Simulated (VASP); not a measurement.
# ZnSnN2: structure and properties in VASP, part 2 of 6

Aim: relax ZnSnN2, then compute properties on the relaxed cell. The start is a computed cell from the Materials Project.

VASP 6.6.1; PBEsol; plane waves and PAW (Zn, Sn_d, N).

So far, gap on the k-mesh (eV): step 2 (relaxing cell and atoms (PBEsol)) 0.150. The relaxed cell has a, b, c = 5.836, 6.720, 5.468 Å (conventional setting).

### 3. Density, ELF and potential (PBEsol)

A single point on the relaxed cell gives a clean self-consistent state, with density, ELF and potential written out.

Input file INCAR:

```
SYSTEM = ZnSnN2
PREC = Accurate
ENCUT = 520
EDIFF = 1E-06
NELM = 100
ISMEAR = 0
SIGMA = 0.05
LREAL = .FALSE.
ALGO = Normal
GGA = PS
NBANDS = 89
LORBIT = 11
LWAVE = .FALSE.
LCHARG = .TRUE.
NCORE = 2
ISIF = 2
LELF = .TRUE.
LVHAR = .TRUE.
```

Input file POSCAR:

```
ZnSnN2
1.0
    5.8360657123      0.0000000000      0.0000000000
    0.0000000000      6.7203245607      0.0000000000
    0.0000000000      0.0000000000      5.4677603947
Zn Sn N
4 4 8
Direct
    0.5830873787      0.8749415132      0.9989062160
    0.4169126213      0.1250584868      0.4989062160
    0.9169126213      0.3749415132      0.4989062160
    0.0830873787      0.6250584868      0.9989062160
    0.5882806776      0.3750639218      0.9993234723
    0.4117193224      0.6249360782      0.4993234723
    0.9117193224      0.8750639218      0.4993234723
    0.0882806776      0.1249360782      0.9993234723
    0.5830128966      0.3733646601      0.3792424660
    0.4169871034      0.6266353399      0.8792424660
    0.9169871034      0.8733646601      0.8792424660
    0.0830128966      0.1266353399      0.3792424660
    0.5790743239      0.8767460613      0.3725288558
    0.4209256761      0.1232539387      0.8725288558
    0.9209256761      0.3767460613      0.8725288558
    0.0790743239      0.6232539387      0.3725288558
```

Input file KPOINTS:

```
Automatic mesh
0
Gamma
4 3 4
0 0 0
```

Potentials, in the order of the species: Zn, Sn_d and N (PBE family, release 64).

Started as:

```sh
mpirun -np 8 vasp_std
```

What it wrote:

```text
[banner, memory and clock lines left out]
running    8 mpi-ranks, on    1 nodes
 distrk:  each k-point on    8 cores,    1 groups
 distr:  one band on    2 cores,    4 groups

 POSCAR found type information on POSCAR ZnSnN
 POSCAR found :  3 types and      16 ions
 [... a notice as in an earlier step ...]

 LDA part: xc-table for (Slater+PW92), standard interpolation
|                                                                             |
|           W    W    AA    RRRRR   N    N  II  N    N   GGGG   !!!           |
|           W    W   A  A   R    R  NN   N  II  NN   N  G    G  !!!           |
|           W    W  A    A  R    R  N N  N  II  N N  N  G       !!!           |
|           W WW W  AAAAAA  RRRRR   N  N N  II  N  N N  G  GGG   !            |
|           WW  WW  A    A  R   R   N   NN  II  N   NN  G    G                |
|           W    W  A    A  R    R  N    N  II  N    N   GGGG   !!!           |
|                                                                             |
|     The number of bands has been changed from the values supplied in        |
|     The orbitals not found in the WAVECAR file will be initialized with     |
|     random numbers, which is usually adequate. For correlated               |
|     calculations, however, you should redo the groundstate calculation.     |
|     I found NBANDS = 89. Now, NBANDS = 92.                                  |
|                                                                             |

 POSCAR, INCAR and KPOINTS ok, starting setup
 FFT: planning ... GRIDC
 FFT: planning ... GRID_SOFT
 FFT: planning ... GRID
 WAVECAR not read
 entering main loop
       N       E                     dE             d eps       ncg     rms          rms(c)
DAV:   1     0.191266937671E+04    0.19127E+04   -0.61525E+04  3488   0.242E+03
DAV:   2     0.349169245641E+03   -0.15635E+04   -0.14768E+04  3312   0.701E+02
DAV:   3    -0.586088371850E+02   -0.40778E+03   -0.38452E+03  3508   0.266E+02
DAV:   4    -0.105456260070E+03   -0.46847E+02   -0.45682E+02  3912   0.940E+01
DAV:   5    -0.107502406578E+03   -0.20461E+01   -0.20281E+01  3896   0.207E+01    0.250E+01
DAV:   6    -0.916259290516E+02    0.15876E+02   -0.32610E+01  6008   0.768E+01    0.124E+01
DAV:   7    -0.933121497384E+02   -0.16862E+01   -0.20800E+01  3728   0.170E+01    0.854E+00
DAV:   8    -0.930796374604E+02    0.23251E+00   -0.29633E+00  4640   0.829E+00    0.363E+00
DAV:   9    -0.929115202240E+02    0.16812E+00   -0.47173E-01  4544   0.478E+00    0.120E+00
DAV:  10    -0.928999416438E+02    0.11579E-01   -0.12622E-01  4432   0.129E+00    0.496E-01
DAV:  11    -0.929001154712E+02   -0.17383E-03   -0.87444E-03  5016   0.614E-01    0.175E-01
DAV:  12    -0.929000968600E+02    0.18611E-04   -0.24914E-03  4184   0.450E-01    0.745E-02
DAV:  13    -0.929001354239E+02   -0.38564E-04   -0.37682E-04  4360   0.115E-01    0.628E-02
DAV:  14    -0.929001183773E+02    0.17047E-04   -0.66536E-05  4232   0.618E-02    0.329E-02
DAV:  15    -0.929001098426E+02    0.85348E-05   -0.58086E-05  4200   0.666E-02    0.305E-02
DAV:  16    -0.929001100816E+02   -0.23904E-06   -0.55073E-06  3648   0.196E-02
   1 F= -.92900110E+02 E0= -.92900045E+02  d E =-.129346E-03
```

Run time: 1.9 min. Hardware: 8 MPI ranks of AMD EPYC 7R43, shared host; peak memory 1.2 GiB.

OUTCAR, selected parts (step 3):

```text
  LATTYP: Found a simple orthorhombic cell.
 ALAT       =     5.4677603947
 B/A-ratio  =     1.0673594472
 C/A-ratio  =     1.2290817584

 Found     18 irreducible k-points:

   k-points           NKPTS =     18   k-points in BZ     NKDIM =     18   number of bands    NBANDS=     92

   ENCUT  =  520.0 eV  38.22 Ry    6.18 a.u.  10.85 12.50 10.17*2*pi/ulx,y,z

   NELECT =     144.0000    total number of electrons

 E-fermi :   5.4157

 k-point     1 :       0.0000    0.0000    0.0000
  band No.  band energies     occupation
    ...
     68       4.4404      2.00000
     69       4.5348      2.00000
     70       5.2569      1.99999
     71       5.3030      1.99857
     72       5.3406      1.96625
     73       5.4902      0.03519
     74       8.0553      0.00000
     75       8.9406      0.00000
     76       9.4773      0.00000
     77      10.1759      0.00000
    ...

 k-point     2 :       0.2500    0.0000    0.0000
  band No.  band energies     occupation
    ...
     68       4.2035      2.00000
     69       4.2537      2.00000
     70       4.6110      2.00000
     71       5.1266      2.00000
     72       5.2201      2.00000
     73       6.7243      0.00000
     74       8.5908      0.00000
     75       8.6353      0.00000
     76       9.6456      0.00000
     77       9.8321      0.00000
    ...

  Total       -0.0091448     -0.0179181      0.0341340      0.0000000      0.0000000      0.0000000
  in kB       -0.0683228     -0.1338697      0.2550218      0.0000000      0.0000000      0.0000000
  external PRESSURE =       0.0176098 kB  Pullay stress =       0.0000000 kB

 POSITION                                       TOTAL-FORCE (eV/Angst)
 -----------------------------------------------------------------------------------
      3.40294      5.87989      5.46178         0.000494      0.001156      0.004131
      2.43313      0.84043      2.72790        -0.000494     -0.001156      0.004131
      5.35116      2.51973      2.72790        -0.000494      0.001156      0.004131
      0.48490      4.20060      5.46178         0.000494     -0.001156      0.004131
      3.43324      2.52055      5.46406         0.002538      0.001781     -0.001770
      2.40282      4.19977      2.73018        -0.002538     -0.001781     -0.001770
      5.32085      5.88071      2.73018        -0.002538      0.001781     -0.001770
      0.51521      0.83961      5.46406         0.002538     -0.001781     -0.001770
      3.40250      2.50913      2.07361         0.003580      0.003130     -0.000591
      2.43356      4.21119      4.80749        -0.003580     -0.003130     -0.000591
      5.35160      5.86929      4.80749        -0.003580      0.003130     -0.000591
      0.48447      0.85103      2.07361         0.003580     -0.003130     -0.000591
      3.37952      5.89202      2.03690        -0.000416     -0.002547     -0.001770
      2.45655      0.82831      4.77078         0.000416      0.002547     -0.001770
      5.37458      2.53186      4.77078         0.000416     -0.002547     -0.001770
      0.46148      4.18847      2.03690        -0.000416      0.002547     -0.001770
 -----------------------------------------------------------------------------------
    total drift:                                0.000000     -0.000000     -0.002874

  FREE ENERGIE OF THE ION-ELECTRON SYSTEM (eV)
  ---------------------------------------------------
  free  energy   TOTEN  =       -92.9001100816 eV

  energy  without entropy=      -92.8999807358  energy(sigma->0) =      -92.90004541

 total charge
# of ion       s       p       d       tot
------------------------------------------
    1        0.509   0.540   9.847  10.897
    2        0.509   0.540   9.847  10.897
    3        0.509   0.540   9.847  10.897
    4        0.509   0.540   9.847  10.897
    5        1.028   1.254  10.245  12.527
    6        1.028   1.254  10.245  12.527
    7        1.028   1.254  10.245  12.527
    8        1.028   1.254  10.245  12.527
    9        1.237   2.424   0.000   3.661
   10        1.237   2.424   0.000   3.661
   11        1.237   2.424   0.000   3.661
   12        1.237   2.424   0.000   3.661
   13        1.238   2.427   0.000   3.665
   14        1.238   2.427   0.000   3.665
   15        1.238   2.427   0.000   3.665
   16        1.238   2.427   0.000   3.665
--------------------------------------------------
tot         16.048  26.583  80.370 123.001

[... 5 parts as in an earlier step ...]

[... 6 further parts left out ...]
```

Numbers from this step:

```
electronic steps               : 16
bands                          : 92
free energy (TOTEN)            : -92.9001 eV
energy at zero smearing        : -92.9000 eV
pressure                       : 0.001761 GPa
gap on the k-mesh              : 0.1496 eV
least direct gap on the k-mesh : 0.1496 eV
```

Valence electrons inside each PAW sphere by angular momentum. Sphere charges, by row:

```
atom  s (e)  p (e)  d (e)  tot (e)
 Zn1  0.509   0.54  9.847     10.9
 Zn2  0.509   0.54  9.847     10.9
 Zn3  0.509   0.54  9.847     10.9
 Zn4  0.509   0.54  9.847     10.9
 Sn5  1.028  1.254  10.24    12.53
 Sn6  1.028  1.254  10.24    12.53
 Sn7  1.028  1.254  10.24    12.53
 Sn8  1.028  1.254  10.24    12.53
  N9  1.237  2.424      0    3.661
 N10  1.237  2.424      0    3.661
 N11  1.237  2.424      0    3.661
 N12  1.237  2.424      0    3.661
 N13  1.238  2.427      0    3.665
 N14  1.238  2.427      0    3.665
 N15  1.238  2.427      0    3.665
 N16  1.238  2.427      0    3.665
```

Electrostatic potential energy in the ac plane at fractional y = 0.123, with atoms of Zn and Sn and N within 0.2 Å of it. With pseudopotentials it is smooth inside the atoms' cores, unlike the true potential.

Ten even steps from '_' (-75 eV) to '@' (4 eV), each cell a mean:
```
______--####====%%@@@@@@@@@@%%++
==::--**%%++--==**@@@@@@@@@@@@##
%%%%%%@@@@##====%%@@@@@@@@@@@@@@
@@@@@@@@@@@@@@@@@@@@@@@@@@@@@@@@
@@@@@@@@@@@@%%%%@@@@@@@@@@@@@@@@
@@@@@@@@@@%%%%%%%%@@@@@@@@@@@@@@
@@%%@@@@%%%%%%%%%%%%@@@@@@@@@@@@
++--++%%%%%%%%%%%%%%@@@@@@@@@@@@
--==--%%@@%%%%%%%%@@@@@@@@@@@@@@
**==++@@@@@@@@@@@@@@@@@@@@@@@@@@
@@%%@@@@@@@@@@@@@@@@@@@@@@@@@@@@
##++**%%@@@@@@@@@@@@@@@@@@@@@@%%
..__..==%%@@@@@@@@@@@@@@@@@@@@**
______::##@@@@@@@@@@@@@@@@@@%%==
```
Columns run along a (5.8 Å; values clipped at the 3rd and 97th percentile), rows up along c (5.5 Å). Atoms in or near the plane, at fractional coordinates: Zn at (0.42, 0.50), Sn at (0.09, 0.00), N at (0.08, 0.38), N at (0.42, 0.87).

Valence density in the ac plane at fractional y = 0.123, with atoms of Zn and Sn and N within 0.2 Å of it. It is the smooth field of the valence electrons, not physical close to the nuclei.

Values in e/Å³, 14 rows by 16 columns, each cell a mean:
```
 5  9  7  2  1  1  2  2  1  0  0  0  0  0  0  1
 1  3  2  1  1  2  3  4  2  0  0  0  0  0  0  0
 0  0  0  0  0  1  3  3  1  0  0  0  0  0  0  0
 0  0  0  0  0  1  1  1  0  0  0  0  0  0  0  0
 0  0  0  0  0  0  1  1  0  0  0  0  0  0  0  0
 0  0  0  0  0  2  5  5  1  0  0  0  0  0  0  0
 1  1  1  0  1  5 15 14  4  0  0  0  0  0  0  0
 2  3  2  1  1  4 11 10  3  0  0  0  0  0  0  1
 3  4  3  1  0  1  2  2  1  0  0  0  0  0  0  1
 2  3  2  1  0  0  0  0  0  0  0  0  0  0  0  1
 1  1  1  0  0  0  0  0  0  0  0  0  0  0  0  0
 1  1  1  0  0  0  0  0  0  0  0  0  0  0  0  0
 3  5  4  1  0  0  0  0  0  0  0  0  0  0  0  1
 6 11  8  3  1  1  1  1  0  0  0  0  0  0  0  1
```
Columns run along a (5.8 Å), rows up along c (5.5 Å). Atoms in or near the plane, at fractional coordinates: Zn at (0.42, 0.50), Sn at (0.09, 0.00), N at (0.08, 0.38), N at (0.42, 0.87).

ELF in the ac plane at fractional y = 0.123, with atoms of Zn and Sn and N within 0.2 Å of it. It is the smooth field of the valence electrons, not physical close to the nuclei.

Values, 14 rows by 16 columns, each cell a mean:
```
0.13 0.06 0.10 0.34 0.54 0.77 0.69 0.71 0.80 0.60 0.25 0.08 0.06 0.12 0.22 0.32
0.31 0.26 0.30 0.39 0.61 0.76 0.35 0.35 0.77 0.64 0.26 0.06 0.04 0.09 0.16 0.27
0.24 0.29 0.27 0.30 0.59 0.79 0.73 0.73 0.78 0.56 0.20 0.04 0.03 0.05 0.11 0.16
0.10 0.11 0.11 0.17 0.38 0.63 0.75 0.75 0.62 0.35 0.11 0.03 0.02 0.04 0.06 0.08
0.07 0.07 0.07 0.09 0.16 0.21 0.24 0.24 0.21 0.16 0.08 0.03 0.03 0.04 0.05 0.06
0.30 0.35 0.32 0.20 0.17 0.14 0.06 0.07 0.18 0.18 0.11 0.05 0.04 0.07 0.12 0.20
0.69 0.74 0.73 0.47 0.20 0.07 0.01 0.01 0.10 0.20 0.12 0.06 0.05 0.11 0.27 0.52
0.77 0.63 0.78 0.73 0.29 0.10 0.01 0.02 0.11 0.17 0.11 0.05 0.05 0.14 0.42 0.73
0.65 0.23 0.61 0.80 0.40 0.19 0.16 0.16 0.18 0.14 0.09 0.04 0.04 0.15 0.47 0.76
0.77 0.67 0.77 0.75 0.42 0.17 0.17 0.17 0.13 0.09 0.05 0.03 0.03 0.11 0.38 0.69
0.65 0.71 0.66 0.51 0.26 0.10 0.08 0.07 0.06 0.05 0.03 0.02 0.02 0.07 0.24 0.49
0.39 0.43 0.40 0.29 0.17 0.10 0.07 0.07 0.06 0.05 0.04 0.03 0.03 0.07 0.18 0.28
0.24 0.14 0.18 0.30 0.26 0.28 0.35 0.35 0.27 0.16 0.09 0.05 0.05 0.11 0.22 0.35
0.09 0.11 0.07 0.26 0.40 0.59 0.71 0.73 0.64 0.40 0.17 0.07 0.06 0.13 0.25 0.33
```
Columns run along a (5.8 Å), rows up along c (5.5 Å). Atoms in or near the plane, at fractional coordinates: Zn at (0.42, 0.50), Sn at (0.09, 0.00), N at (0.08, 0.38), N at (0.42, 0.87).

In this run the pressure is 0.00 GPa, small enough to go on.

[end of part 2 of 6]

[Lines on the potential files, build, host, timing and source positions are cut from VASP's logs without a mark.]

[Logs are printed without paths, hosts, clocks, repeated set-up lines and the standing remarks that a program may print on its own settings, such as how far it seeks lower states.]

[Hosts, paths, dates, database ids (printed as entryN), source tags and the programs' standing remarks are cut or masked in the printed files.]

[A measured line is paired with the nearest computed mode of its activity, which favours agreement.]

[In band tables of VASP the shares of atoms and orbitals are scaled to a sum of 1 inside the atoms' spheres.]
